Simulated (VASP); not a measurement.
# Sr2Rh (Fm-3m) in VASP: single point with PBEsol

Aim: the single point of Sr2Rh with PBEsol.

All numbers are computed with VASP 6.6.1; they aren't measurements. Logs are shortened: lines on timing, memory, paths and dates and some standing lists are left out, and cuts for length are marked.

## (1) The cell of the first run

Symmetry: Fm-3m, No. 225, cubic system. The conventional cell has a = 7.302 Å, b = 7.302 Å, c = 7.302 Å, α = 90.00°, β = 90.00°, γ = 90.00°. Sr (site symmetry -43m) has 4 Rh at 3.16 Å and 6 Sr at 3.65 Å within 4.2 Å. Rh (site symmetry m-3m) has 8 Sr at 3.16 Å within 4.2 Å.

## (2) Single point, PBEsol

The input, POSCAR:

```
Sr2Rh
1.0
    0.0000000000      3.6509550000      3.6509550000
    3.6509550000      0.0000000000      3.6509550000
    3.6509550000      3.6509550000      0.0000000000
Sr Rh
2 1
Direct
    0.7500000000      0.7500000000      0.7500000000
    0.2500000000      0.2500000000      0.2500000000
    0.0000000000      0.0000000000      0.0000000000
```

The input, INCAR.step1:

```
PREC = Accurate
ENCUT = 400
EDIFF = 1E-6
ISMEAR = -1
SIGMA = 0.05
LREAL = F
LASPH = T
NELM = 120
ALGO = Normal
ISIF = 2
LWAVE = F
LCHARG = T
LMAXMIX = 4
GGA = PS
NBANDS = 24
GGA_COMPAT = F
NEDOS = 2001
LORBIT = 11
```

The input, KPOINTS.step1:

```
Automatic mesh
0
Gamma
  6 6 6
```

The input, INCAR.step2:

```
PREC = Accurate
ENCUT = 400
EDIFF = 1E-6
ISMEAR = -5
SIGMA = 0.05
LREAL = F
LASPH = T
NELM = 120
ALGO = Normal
ISIF = 2
LWAVE = F
LCHARG = F
LMAXMIX = 4
GGA = PS
LORBIT = 11
NBANDS = 24
NEDOS = 2001
ICHARG = 11
GGA_COMPAT = F
```

The input, KPOINTS.step2:

```
Automatic mesh
0
Gamma
  9 9 9
```

Potentials or basis: VASP PAW PBE potentials, release 64 (Sr_sv, Rh_pv).

Launch:

```sh
> cat potpaw_PBE.64/Sr_sv/POTCAR potpaw_PBE.64/Rh_pv/POTCAR > POTCAR
> cp INCAR.step1 INCAR
> cp KPOINTS.step1 KPOINTS
> mpirun -np 1 vasp_std > vasp.out
> cp INCAR.step2 INCAR
> cp KPOINTS.step2 KPOINTS
> mpirun -np 1 vasp_std > vasp.out
```

OUTCAR:

```text
PREC = Accurate
   ENCUT = 400
   EDIFF = 1E-6
   ISMEAR = -5
   LREAL = F
   LASPH = T
   NELM = 120
   ISIF = 2
   GGA = PS
   LORBIT = 11
   ICHARG = 11

 ion  position               nearest neighbor table
   1  0.750  0.750  0.750-   3 3.16   3 3.16   3 3.16   3 3.16   2 3.65   2 3.65   2 3.65   2 3.65
                             2 3.65   2 3.65
   2  0.250  0.250  0.250-   3 3.16   3 3.16   3 3.16   3 3.16   1 3.65   1 3.65   1 3.65   1 3.65
                             1 3.65   1 3.65
   3  0.000  0.000  0.000-   1 3.16   1 3.16   1 3.16   1 3.16   2 3.16   2 3.16   2 3.16   2 3.16

  LATTYP: Found a face centered cubic cell.
 ALAT       =     7.3019100000

  Lattice vectors:

 A1 = (   0.0000000000,   3.6509550000,   3.6509550000)
 A2 = (   3.6509550000,   0.0000000000,   3.6509550000)
 A3 = (   3.6509550000,   3.6509550000,   0.0000000000)

Analysis of symmetry for initial positions (statically):
=====================================================================
 Subroutine PRICEL returns:
 Original cell was already a primitive cell.

 Routine SETGRP: Setting up the symmetry group for a
 face centered cubic supercell.

 Subroutine GETGRP returns: Found 48 space group operations
 (whereof 48 operations were pure point group operations)
 out of a pool of 48 trial point group operations.

The static configuration has the point symmetry O_h .

Analysis of symmetry for dynamics (positions and initial velocities):
=====================================================================
 Subroutine PRICEL returns:
 Original cell was already a primitive cell.

 Routine SETGRP: Setting up the symmetry group for a
 face centered cubic supercell.

 Subroutine GETGRP returns: Found 48 space group operations
 (whereof 48 operations were pure point group operations)
 out of a pool of 48 trial point group operations.

The dynamic configuration has the point symmetry O_h .

 Subroutine INISYM returns: Found 48 space group operations
 (whereof 48 operations are pure point group operations),
 and found     1 'primitive' translations

----------------------------------------------------------------------------------------

                                     Primitive cell

  volume of cell :      97.3306

  direct lattice vectors                    reciprocal lattice vectors
     0.000000000  3.650955000  3.650955000    -0.136950469  0.136950469  0.136950469
     3.650955000  0.000000000  3.650955000     0.136950469 -0.136950469  0.136950469
     3.650955000  3.650955000  0.000000000     0.136950469  0.136950469 -0.136950469

  length of vectors
     5.163230077  5.163230077  5.163230077     0.237205171  0.237205171  0.237205171

  position of ions in fractional coordinates (direct lattice)
     0.750000000  0.750000000  0.750000000
     0.250000000  0.250000000  0.250000000
     0.000000000  0.000000000  0.000000000

  ion indices of the primitive-cell ions
   primitive index   ion index
                 1           1
                 2           2
                 3           3

----------------------------------------------------------------------------------------

 KPOINTS: Automatic mesh

Automatic generation of k-mesh.
 Grid dimensions read from file:
 generate k-points for:    9    9    9

 Generating k-lattice:

  Cartesian coordinates                     Fractional coordinates (reciprocal lattice)
    -0.015216719  0.015216719  0.015216719     0.111111111  0.000000000  0.000000000
     0.015216719 -0.015216719  0.015216719     0.000000000  0.111111111  0.000000000
     0.015216719  0.015216719 -0.015216719     0.000000000  0.000000000  0.111111111

  Length of vectors
     0.026356130  0.026356130  0.026356130

  Shift w.r.t. Gamma in fractional coordinates (k-lattice)
     0.000000000  0.000000000  0.000000000

 TETIRR: Found    115 inequivalent tetrahedra from     4374

 Subroutine IBZKPT returns following result:
 ===========================================

 Found     35 irreducible k-points:

 Following reciprocal coordinates:
            Coordinates               Weight
  0.000000  0.000000  0.000000      1.000000
  0.111111  0.000000  0.000000      8.000000
  0.222222  0.000000  0.000000      8.000000
  0.333333  0.000000  0.000000      8.000000
  0.444444  0.000000  0.000000      8.000000
  0.111111  0.111111  0.000000      6.000000
[... 16 lines left out ...]
 -0.333333  0.333333  0.000000     12.000000
  0.444444  0.444444  0.000000      6.000000
 [... further k-points ...]
   k-points           NKPTS =     35   k-points in BZ     NKDIM =     35   number of bands    NBANDS=     24
   number of dos      NEDOS =   2001   number of ions     NIONS =      3
   total plane-waves  NPLWV =  46656
   dimension x,y,z NGX =    36 NGY =   36 NGZ =   36
   dimension x,y,z NGXF=    72 NGYF=   72 NGZF=   72
   ions per type =               2   1
   NGX,Y,Z   is equivalent  to a cutoff of  11.59, 11.59, 11.59 a.u.
   NGXF,Y,Z  is equivalent  to a cutoff of  23.18, 23.18, 23.18 a.u.
 SYSTEM =  unknown system
   PREC   = accura    normal or accurate (medium, high low for compatibility)
   ISTART =      0    job   : 0-new  1-cont  2-samecut
   ICHARG =     11    charge: 1-file 2-atom 10-const
   ISPIN  =      1    spin polarized calculation?
   LNONCOLLINEAR =      F non collinear calculations
   LSORBIT =      F    spin-orbit coupling
   LASPH  =      T    aspherical Exc in radial PAW
   ENCUT  =  400.0 eV  29.40 Ry    5.42 a.u.   8.42  8.42  8.42*2*pi/ulx,y,z
   NELM   =    120;   NELMIN=  2; NELMDL=  0     # of ELM steps
   EDIFF  = 0.1E-05   stopping-criterion for ELM
   LREAL  =      F    real-space projection
   EDIFFG = 0.1E-04   stopping-criterion for IOM
   NSW    =      0    number of steps for IOM
   IBRION =     -1    ionic relax: 0-MD 1-quasi-New 2-CG
   NFREE  =      0    steps in history (QN), initial steepest desc. (CG)
   ISIF   =      2    stress and relaxation
   ISYM   =      2    0-nonsym 1-usesym 2-fastsym
   POTIM  = 0.5000    time-step for ionic-motion
   TEBEG  =    0.0;   TEEND  =   0.0 temperature during run
   PSTRESS=    0.0 pullay stress
   NELECT =      35.0000    total number of electrons
   NUPDOWN=      -1.0000    fix difference up-down
   EMIN   =  10.00;   EMAX   =-10.00  energy-range for DOS
   EFERMI =   0.00;   METHOD = LEGACY
   ISMEAR =    -5;   SIGMA  =   0.05  broadening in eV -4-tet -1-fermi 0-gaus
   EFERMI_NEDOS =   21; number of points for ismear=-14 and -15
   IALGO  =     38    algorithm
   IMIX   =      4    mixing-type and parameters
     AMIX     =   0.40;   BMIX     =  1.00
     AMIX_MAG =   1.60;   BMIX_MAG =  1.00
  volume/ion in A,a.u.               =      32.44       218.94
  Fermi-wavevector in a.u.,A,eV,Ry     =   1.164165  2.199952 18.439691  1.355279
  Thomas-Fermi vector in A             =   2.300706
   LORBIT       =     11    0 simple, 1 ext, 2 COOP (PROOUT), +10 PAW based schemes
   GGA     = PS    functional components
   LHFCALC =     F    Hartree Fock is set to
   AEXX    =    0.0000 exact exchange contribution
   IVDW    =     0    specifies the selected vdW correction
   LEPSILON=     F    determine dielectric tensor
   LRPA    =     F    only Hartree local field effects (RPA)
 non-spin polarized calculation
 Fermi weights with tetrahedron method with Bloechl corrections
  energy-cutoff  :      400.00
  volume of cell :       97.33
 maximum number of plane-waves:      1807
 NGX is ok and might be reduce to    36

 number of electron      34.9999993 magnetization

 Free energy of the ion-electron system (eV)
  ---------------------------------------------------
  ext. energy  EPLUGINS =         0.00000000
  ---------------------------------------------------
  free energy    TOTEN  =       -11.95541167 eV

  energy without entropy =      -11.95541167  energy(sigma->0) =      -11.95541167

 E-fermi :   2.9477     XC(G=0):  -9.1191

 val. band max:        2.9413337237   @ k =  -0.4444   0.3333   0.1111
 cond. band min:       2.9767926749   @ k =   0.3333   0.1111   0.0000
 fundamental gap:      0.0354589512
 Fermi energy:         2.9476825724

 k-point     1 :       0.0000    0.0000    0.0000
  band No.  band energies     occupation
      1     -41.9009      2.00000
      2     -41.9009      2.00000
      3     -41.9009      2.00000
      4     -32.2614      2.00000
      5     -32.1520      2.00000
      6     -14.4745      2.00000
[... 16 lines left out ...]
     23       7.8338      0.00000
     24       9.6906      0.00000

 k-point     2 :       0.1111    0.0000    0.0000
  band No.  band energies     occupation
      1     -41.9009      2.00000
      2     -41.9009      2.00000
      3     -41.9007      2.00000
      4     -32.2578      2.00000
      5     -32.1552      2.00000
      6     -14.4652      2.00000
[... 16 lines left out ...]
     23       8.2092      0.00000
     24       9.0707      0.00000

 k-point     3 :       0.2222    0.0000    0.0000
  band No.  band energies     occupation
      1     -41.9008      2.00000
      2     -41.9008      2.00000
      3     -41.9008      2.00000
      4     -32.2479      2.00000
      5     -32.1645      2.00000
      6     -14.4391      2.00000
[... 16 lines left out ...]
     23       7.9697      0.00000
     24       8.6097      0.00000
[... 514 lines left out ...]
 k-point    23 :      -0.3333    0.3333    0.0000
  band No.  band energies     occupation
      1     -41.9009      2.00000
      2     -41.9009      2.00000
      3     -41.9007      2.00000
      4     -32.2053      2.00000
      5     -32.2049      2.00000
      6     -14.5750      2.00000
[... 16 lines left out ...]
     23       6.5011      0.00000
     24       6.6056      0.00000

 k-point    24 :       0.4444    0.4444    0.0000
  band No.  band energies     occupation
      1     -41.9010      2.00000
      2     -41.9006      2.00000
      3     -41.9006      2.00000
      4     -32.2234      2.00000
      5     -32.1865      2.00000
      6     -14.6019      2.00000
[... 16 lines left out ...]
     23       6.0323      0.00000
     24       7.0934      0.00000

 [... further k-points ...]

------------------------ aborting loop because EDIFF is reached ----------------------------------------

  FORCE on cell =-STRESS in cart. coord.  units (eV):
  Direction    XX          YY          ZZ          XY          YZ          ZX
  --------------------------------------------------------------------------------------
  -------------------------------------------------------------------------------------
  Total       -0.7202547     -0.7202547     -0.7202547      0.0000000     -0.0000000     -0.0000000
  in kB      -11.8562467    -11.8562467    -11.8562467      0.0000000     -0.0000000     -0.0000000
  external PRESSURE =     -11.8562467 kB  Pullay stress =       0.0000000 kB

 VOLUME and BASIS-vectors are now :
 -----------------------------------------------------------------------------
  energy-cutoff  :      400.00
  volume of cell :       97.33
      direct lattice vectors                 reciprocal lattice vectors
     0.000000000  3.650955000  3.650955000    -0.136950469  0.136950469  0.136950469
     3.650955000  0.000000000  3.650955000     0.136950469 -0.136950469  0.136950469
     3.650955000  3.650955000  0.000000000     0.136950469  0.136950469 -0.136950469

 POSITION                                       TOTAL-FORCE (eV/Angst)
 -----------------------------------------------------------------------------------
      5.47643      5.47643      5.47643         0.000000      0.000000     -0.000000
      1.82548      1.82548      1.82548        -0.000000      0.000000      0.000000
      0.00000      0.00000      0.00000        -0.000000     -0.000000      0.000000
 -----------------------------------------------------------------------------------
    total drift:                               -0.000000      0.000000      0.000000

  FREE ENERGIE OF THE ION-ELECTRON SYSTEM (eV)
  ---------------------------------------------------
  free  energy   TOTEN  =       -11.9554116713 eV

  energy  without entropy=      -11.9554116713  energy(sigma->0) =      -11.95541167

 total charge

# of ion       s       p       d       tot
------------------------------------------
    1        2.055   5.694   0.244   7.994
    2        2.055   5.694   0.244   7.994
    3        0.445   6.025   7.387  13.858
--------------------------------------------------
tot          4.556  17.413   7.876  29.845
```

Run time: 59 s. Hardware: 1 thread of Intel Xeon Platinum 8375C at 2.90GHz (Ice Lake), shared host; peak memory 0.22 GiB.

Results:

```yaml
Valence_electrons_inside_the_program's_atomic_spheres: Sr 7.99; Rh 13.86
```

Levels at points of the mesh, in eV from the Fermi level:
```tsv
k point	band 16	band 17	band 18	band 19	band 20	band 21
(0.00, 0.00, 0.00)	-1.02	-1.02	0.69	0.69	0.69	2.71
```

Caveat: the PAW data sets were made with another functional, which shifts forces and pressure a little.
